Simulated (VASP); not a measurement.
# VASP on TlCrF3: levels and jobs varied, part 6 of 7

Aim: see what TlCrF3 gives as the level of theory, the job and the settings change. The cell is invented: it takes the structure of a Materials Project entry for KCrF3 (space group 123 there), with some of its atoms replaced by other elements, volume scaled by an estimate. It may not be a known or stable phase.

VASP 6.6.1, plane waves and PAW; the level of theory is named at each step.

Still holding for the runs below: The cell holds one magnetic atom, so no antiferromagnetic order fits into it.

So far. Step 4 (Reference run): In this run the pressure is 0.01 GPa, with stress components up to 0.63 GPa and forces up to 0.000 eV/Å, so either the cell is not fully relaxed at these settings or the loop stopped before the stress settled. Step 5 (Relaxing cell and atoms (revPBE + D3): It ends with a largest force of 0.010 eV/Å and a pressure of 0.00 GPa.

### Step 8. Self-consistent run (PBE + rVV10 + U, through ASE)

This step: PBE with rVV10, DFT+U (Cr d 5 eV), spin-polarised from a ferromagnetic start (one magnetic atom a cell); plane waves and PAW (Tl_d, Cr_pv, F); invented cell (VASP 6.6.1).

A single point gives energy, forces and stress at these settings. A Hubbard U penalises fractional filling of the localised shell, which semilocal functionals favour.

run.py reads:

```python
import numpy as np
from ase.calculators.vasp import Vasp
from ase.io import read
from ase.dft.bandgap import bandgap

atoms = read('TlCrF3.cif')

calc = Vasp(
    xc='pbe',
    pp='PBE',
    prec='Accurate',
    encut=520,
    ediff=1e-06,
    nelm=100,
    ismear=0,
    sigma=0.05,
    lreal=False,
    algo='Normal',
    luse_vdw=True,
    bparam=10.0,
    cparam=0.0093,
    lasph=True,
    nbands=31,
    ispin=2,
    ldau=True,
    ldautype=1,
    ldaul=[-1, 2, -1],
    ldauu=[0.0, 5.0, 0.0],
    ldauj=[0.0, 0.5, 0.0],
    ldauprint=1,
    lmaxmix=4,
    lorbit=11,
    lwave=False,
    lcharg=False,
    kpar=2,
    isif=2,
    pp_version='54',
    setups={'Tl': '_d', 'Cr': '_pv', 'F': ''},
    kpts=(5, 5, 5),
    gamma=True,
    txt='vasp.out',
    custom={'IVDW_NL': '2'},
    magmom=[0.0, 3.0, 0.0, 0.0, 0.0],
)
atoms.calc = calc

print("energy (eV):", round(atoms.get_potential_energy(), 6))
print("Fermi level (eV):", round(calc.get_fermi_level(), 4))
print("forces (eV/A):")
print(np.round(atoms.get_forces(), 4))
print("stress (GPa, Voigt, tension positive):", np.round(atoms.get_stress() * 160.21766, 3))
print("magnetic moment (muB):", round(atoms.get_magnetic_moment(), 3))
gap, p1, p2 = bandgap(calc, direct=False)
print("gap on the mesh (eV):", round(gap, 4))
```

TlCrF3.cif reads:

```cif
data_TlCrF3
_cell_length_a 4.20863871
_cell_length_b 4.20863871
_cell_length_c 4.34077052
_cell_angle_alpha 90.00000000
_cell_angle_beta 90.00000000
_cell_angle_gamma 90.00000000
_space_group_name_H-M_alt 'P4/mmm'
_space_group_name_Hall '-P 4 2'
_space_group_IT_number 123
loop_
_space_group_symop_operation_xyz
'x,y,z'
'-x,-y,-z'
'-y,x,z'
'y,-x,-z'
'-x,-y,z'
'x,y,-z'
'y,-x,z'
'-y,x,-z'
'x,-y,-z'
'-x,y,z'
'-y,-x,-z'
'y,x,z'
'-x,y,-z'
'x,-y,z'
'y,x,-z'
'-y,-x,z'
loop_
_atom_site_label
_atom_site_type_symbol
_atom_site_symmetry_multiplicity
_atom_site_Wyckoff_symbol
_atom_site_fract_x
_atom_site_fract_y
_atom_site_fract_z
_atom_site_occupancy
Tl1 Tl 1 d 0.5000000000 0.5000000000 0.5000000000 1
Cr1 Cr 1 a 0.0000000000 0.0000000000 0.0000000000 1
F1 F 1 b 0.0000000000 0.0000000000 0.5000000000 1
F2 F 2 f 0.0000000000 0.5000000000 0.0000000000 1
```

Potentials, in the order of the species: Tl_d, Cr_pv and F (PBE family, release 54).

On the command line:

```
$ export ASE_VASP_COMMAND="mpirun -np 2 vasp_std"
$ python run.py
```

The program printed:

```text
energy (eV): -24.109432
Fermi level (eV): 4.9989
forces (eV/A):
[[0. 0. 0.]
 [0. 0. 0.]
 [0. 0. 0.]
 [0. 0. 0.]
 [0. 0. 0.]]
stress (GPa, Voigt, tension positive): [ 0.842  0.842 -4.848  0.     0.    -0.   ]
magnetic moment (muB): 4.0
gap on the mesh (eV): 0.9656
```

The job ended after 42 s (2 MPI ranks of Intel Xeon 6975P-C (Granite Rapids), shared host; peak memory 0.74 GiB; 81 s of CPU time).

The INCAR that ASE wrote:

```
ENCUT = 520.000000
SIGMA = 0.050000
BPARAM = 10.000000
CPARAM = 0.009300
EDIFF = 1.00e-06
ALGO = Normal
GGA = PE
PREC = Accurate
ISIF = 2
ISMEAR = 0
ISPIN = 2
KPAR = 2
LDAUPRINT = 1
LDAUTYPE = 1
LMAXMIX = 4
LORBIT = 11
NBANDS = 31
NELM = 100
LDAUL = -1 2 -1
MAGMOM = 1*0.0000 1*3.0000 3*0.0000
LDAUU = 0.0 5.0 0.0
LDAUJ = 0.0 0.5 0.0
LASPH = .TRUE.
LCHARG = .FALSE.
LDAU = .TRUE.
LUSE_VDW = .TRUE.
LWAVE = .FALSE.
LREAL = .FALSE.
IVDW_NL = 2  # <Custom ASE key>
```

The KPOINTS that ASE wrote:

```
KPOINTS created by Atomic Simulation Environment
0
Gamma
5 5 5
0 0 0
```

vasp.out:

```text
[banner, memory and clock lines left out]
running    2 mpi-ranks, on    1 nodes
 distrk:  each k-point on    1 cores,    2 groups
 distr:  one band on    1 cores,    1 groups

 POSCAR found type information on POSCAR TlCrF
 POSCAR found :  3 types and       5 ions
 [... a notice as in an earlier step ...]

 LDA part: xc-table for (Slater+PW92), standard interpolation
 POSCAR, INCAR and KPOINTS ok, starting setup
 FFT: planning ... GRIDC
 FFT: planning ... GRID_SOFT
 FFT: planning ... GRID
 WAVECAR not read
 entering main loop
       N       E                     dE             d eps       ncg     rms          rms(c)
Total rVV10 correction in eV:      1.7775613    48.2939844
Total rVV10 correction in eV:      1.7775613    48.2939844
DAV:   1     0.438777897973E+03    0.43878E+03   -0.25196E+04  2232   0.149E+03
DAV:   2     0.382569197966E+01   -0.43495E+03   -0.41464E+03  2533   0.412E+02
DAV:   3    -0.240996206089E+02   -0.27925E+02   -0.27662E+02  2596   0.110E+02
DAV:   4    -0.244629555487E+02   -0.36333E+00   -0.36277E+00  2513   0.132E+01
DAV:   5    -0.244706401234E+02   -0.76846E-02   -0.76831E-02  2778   0.186E+00    0.144E+01
Total rVV10 correction in eV:      1.8183444    48.2939831
Total rVV10 correction in eV:      1.8183444    48.2939831
DAV:   6    -0.235725649654E+02    0.89808E+00   -0.25974E+01  2462   0.360E+01    0.144E+01
Total rVV10 correction in eV:      1.8305725    48.2939835
Total rVV10 correction in eV:      1.8305725    48.2939835
DAV:   7    -0.239046864776E+02   -0.33212E+00   -0.26055E+00  2424   0.193E+01    0.792E+00
Total rVV10 correction in eV:      1.8440422    48.2939832
Total rVV10 correction in eV:      1.8440422    48.2939832
DAV:   8    -0.239830985666E+02   -0.78412E-01   -0.82175E-01  2544   0.530E+00    0.551E+00
Total rVV10 correction in eV:      1.8671192    48.2939829
Total rVV10 correction in eV:      1.8671192    48.2939829
DAV:   9    -0.239953774836E+02   -0.12279E-01   -0.51991E-01  2745   0.436E+00    0.272E+00
Total rVV10 correction in eV:      1.8763579    48.2939829
Total rVV10 correction in eV:      1.8763579    48.2939829
DAV:  10    -0.240839299659E+02   -0.88552E-01   -0.16327E-01  2558   0.257E+00    0.264E+00
Total rVV10 correction in eV:      1.8779350    48.2939830
Total rVV10 correction in eV:      1.8779350    48.2939830
DAV:  11    -0.241039278396E+02   -0.19998E-01   -0.15075E-02  2528   0.754E-01    0.167E+00
Total rVV10 correction in eV:      1.8806931    48.2939829
Total rVV10 correction in eV:      1.8806931    48.2939829
DAV:  12    -0.241074715279E+02   -0.35437E-02   -0.22703E-03  2580   0.330E-01    0.110E+00
Total rVV10 correction in eV:      1.8840613    48.2939829
Total rVV10 correction in eV:      1.8840613    48.2939829
DAV:  13    -0.241092199377E+02   -0.17484E-02   -0.13719E-03  2462   0.252E-01    0.246E-01
Total rVV10 correction in eV:      1.8840163    48.2939829
Total rVV10 correction in eV:      1.8840163    48.2939829
DAV:  14    -0.241094265385E+02   -0.20660E-03   -0.26888E-04  2435   0.108E-01    0.528E-02
Total rVV10 correction in eV:      1.8839805    48.2939829
Total rVV10 correction in eV:      1.8839805    48.2939829
DAV:  15    -0.241094299994E+02   -0.34609E-05   -0.28189E-05  2649   0.397E-02    0.137E-02
Total rVV10 correction in eV:      1.8840199    48.2939829
Total rVV10 correction in eV:      1.8840199    48.2939829
DAV:  16    -0.241094313216E+02   -0.13222E-05   -0.18037E-06  2086   0.102E-02    0.863E-03
Total rVV10 correction in eV:      1.8841037    48.2939829
Total rVV10 correction in eV:      1.8841037    48.2939829
DAV:  17    -0.241094321454E+02   -0.82386E-06   -0.10729E-06  1739   0.791E-03
Total rVV10 correction in eV:      1.8841356    48.2939829
Total rVV10 correction in eV:      1.8841356    48.2939829
Total rVV10 correction in eV:      1.8841237    48.2939829
Total rVV10 correction in eV:      1.8841237    48.2939829
   1 F= -.24109432E+02 E0= -.24109432E+02  d E =-.404496E-12  mag=     4.0000
```

From OUTCAR (step 8):

```text
   NELECT =      46.0000    total number of electrons

atom =   2  type =  2  l = 2

 onsite density matrix

spin component  1

  0.9507  0.0000  0.0000  0.0000  0.0000
  0.0000  0.9412  0.0000  0.0000  0.0000
  0.0000  0.0000  0.9722 -0.0000  0.0000
  0.0000  0.0000 -0.0000  0.9412 -0.0000
  0.0000  0.0000  0.0000 -0.0000  0.1082

spin component  2

  0.0164 -0.0000  0.0000 -0.0000 -0.0000
 -0.0000  0.0136  0.0000  0.0000 -0.0000
  0.0000  0.0000  0.0540  0.0000  0.0000
 -0.0000  0.0000  0.0000  0.0136 -0.0000
 -0.0000 -0.0000  0.0000 -0.0000  0.0787

 occupancies and eigenvectors

  o =  0.0136  v =  0.0000  0.0000  0.0000  0.0000  0.0000  0.0000 -1.0000  0.0000  0.0042  0.0000      0.0000  0.0000  0.0000  0.0000  0.0000  0.0000  0.0000  0.0000  0.0000  0.0000
  o =  0.0136  v =  0.0000  0.0000  0.0000  0.0000  0.0000  0.0000 -0.0042 -0.0000 -1.0000 -0.0000      0.0000  0.0000  0.0000  0.0000  0.0000  0.0000  0.0000  0.0000  0.0000  0.0000
  o =  0.0164  v =  0.0000  0.0000  0.0000  0.0000  0.0000  1.0000  0.0000  0.0000  0.0000  0.0000      0.0000  0.0000  0.0000  0.0000  0.0000  0.0000  0.0000  0.0000  0.0000  0.0000
  o =  0.0540  v =  0.0000  0.0000  0.0000  0.0000  0.0000  0.0000 -0.0000 -1.0000  0.0000  0.0000      0.0000  0.0000  0.0000  0.0000  0.0000  0.0000  0.0000  0.0000  0.0000  0.0000
  o =  0.0787  v =  0.0000  0.0000  0.0000  0.0000  0.0000  0.0000 -0.0000 -0.0000  0.0000 -1.0000      0.0000  0.0000  0.0000  0.0000  0.0000  0.0000  0.0000  0.0000  0.0000  0.0000
  o =  0.1082  v =  0.0000  0.0000 -0.0000 -0.0000  1.0000  0.0000  0.0000  0.0000  0.0000  0.0000      0.0000  0.0000  0.0000  0.0000  0.0000  0.0000  0.0000  0.0000  0.0000  0.0000
  o =  0.9412  v =  0.0000  0.1008 -0.0000 -0.9949 -0.0000  0.0000  0.0000  0.0000  0.0000  0.0000      0.0000  0.0000  0.0000  0.0000  0.0000  0.0000  0.0000  0.0000  0.0000  0.0000
  o =  0.9412  v =  0.0000 -0.9949  0.0000 -0.1008 -0.0000  0.0000  0.0000  0.0000  0.0000  0.0000      0.0000  0.0000  0.0000  0.0000  0.0000  0.0000  0.0000  0.0000  0.0000  0.0000
  o =  0.9507  v =  1.0000  0.0000  0.0000  0.0000  0.0000  0.0000  0.0000  0.0000  0.0000  0.0000      0.0000  0.0000  0.0000  0.0000  0.0000  0.0000  0.0000  0.0000  0.0000  0.0000
  o =  0.9722  v =  0.0000  0.0000  1.0000 -0.0000 -0.0000  0.0000  0.0000  0.0000  0.0000  0.0000      0.0000  0.0000  0.0000  0.0000  0.0000  0.0000  0.0000  0.0000  0.0000  0.0000

 E-fermi :   4.9989

 spin component 1
 k-point     1 :       0.0000    0.0000    0.0000
  band No.  band energies     occupation
    ...
     21      -0.1264      1.00000
     22       0.7419      1.00000
     23       1.8809      1.00000
     24       1.8809      1.00000
     25       2.7688      1.00000
     26       6.1451      0.00000
     27       9.5251      0.00000
     28       9.5658      0.00000
     29       9.9465      0.00000
     30       9.9465      0.00000
    ...

 k-point     2 :       0.2000    0.0000    0.0000
  band No.  band energies     occupation
    ...
     21       0.3755      1.00000
     22       1.1028      1.00000
     23       1.8803      1.00000
     24       2.1398      1.00000
     25       2.8920      1.00000
     26       6.3396      0.00000
     27       7.9467      0.00000
     28       9.4942      0.00000
     29       9.8521      0.00000
     30      10.5956      0.00000
    ...

  Total       -0.4038885     -0.4038885      2.3262952      0.0000000     -0.0000000     -0.0000000
  in kB       -8.4163140     -8.4163140     48.4758347      0.0000000     -0.0000000     -0.0000000
  external PRESSURE =      10.5477356 kB  Pullay stress =       0.0000000 kB

  FREE ENERGIE OF THE ION-ELECTRON SYSTEM (eV)
  ---------------------------------------------------
  free  energy   TOTEN  =       -24.1094321454 eV

  energy  without entropy=      -24.1094321454  energy(sigma->0) =      -24.10943215

 magnetization (x)
# of ion       s       p       d       tot
------------------------------------------
    1       -0.000   0.000   0.001   0.001
    2        0.045   0.020   3.727   3.792
    3        0.005   0.028   0.000   0.034
    4        0.002   0.007   0.000   0.009
    5        0.002   0.007   0.000   0.009
--------------------------------------------------
tot          0.054   0.064   3.728   3.845

[... 6 parts as in an earlier step ...]

[... 17 further parts left out ...]
```

The gap is read on the k-mesh alone, so it is an upper bound where the band edges lie off the mesh. Direct gaps are counted within one spin.

A gap read on the k-mesh alone can miss the band edges.

Numbers from this step:

- SCF cycles: 17
- irreducible k-points: 18
- symmetry operations: 16
- free energy (TOTEN): -24.11 eV
- Fermi energy: 4.999 eV
- pressure: 1.055 GPa
- metallic: no
- valence top at k: 0.4, 0.4, 0.4
- conduction bottom at k: 0.4, 0, 0
- least direct gap on the k-mesh, within one spin: 2.374 eV
- gap on the k-mesh: 0.9656 eV

Spin moment in the PAW sphere by atom:

```tsv
atom	spin moment in the PAW sphere (μB)
Tl1	0.00
Cr2	3.79
F3	0.03
F4	0.01
F5	0.01
```

At these settings, which differ from those of the relaxation, the cell is under a pressure of 1.1 GPa.

(Part 6 of 7 ends here.)

[Lines on the potential files, build, host, timing and source positions are cut from VASP's logs without a mark.]

[Logs are printed without paths, hosts, clocks, repeated set-up lines and the standing remarks that a program may print on its own settings, such as how far it seeks lower states.]

[Hosts, paths, dates, database ids (printed as entryN), source tags and the programs' standing remarks are cut or masked in the printed files.]

[A measured line is paired with the nearest computed mode of its activity, which favours agreement.]

[In band tables of VASP the shares of atoms and orbitals are scaled to a sum of 1 inside the atoms' spheres.]
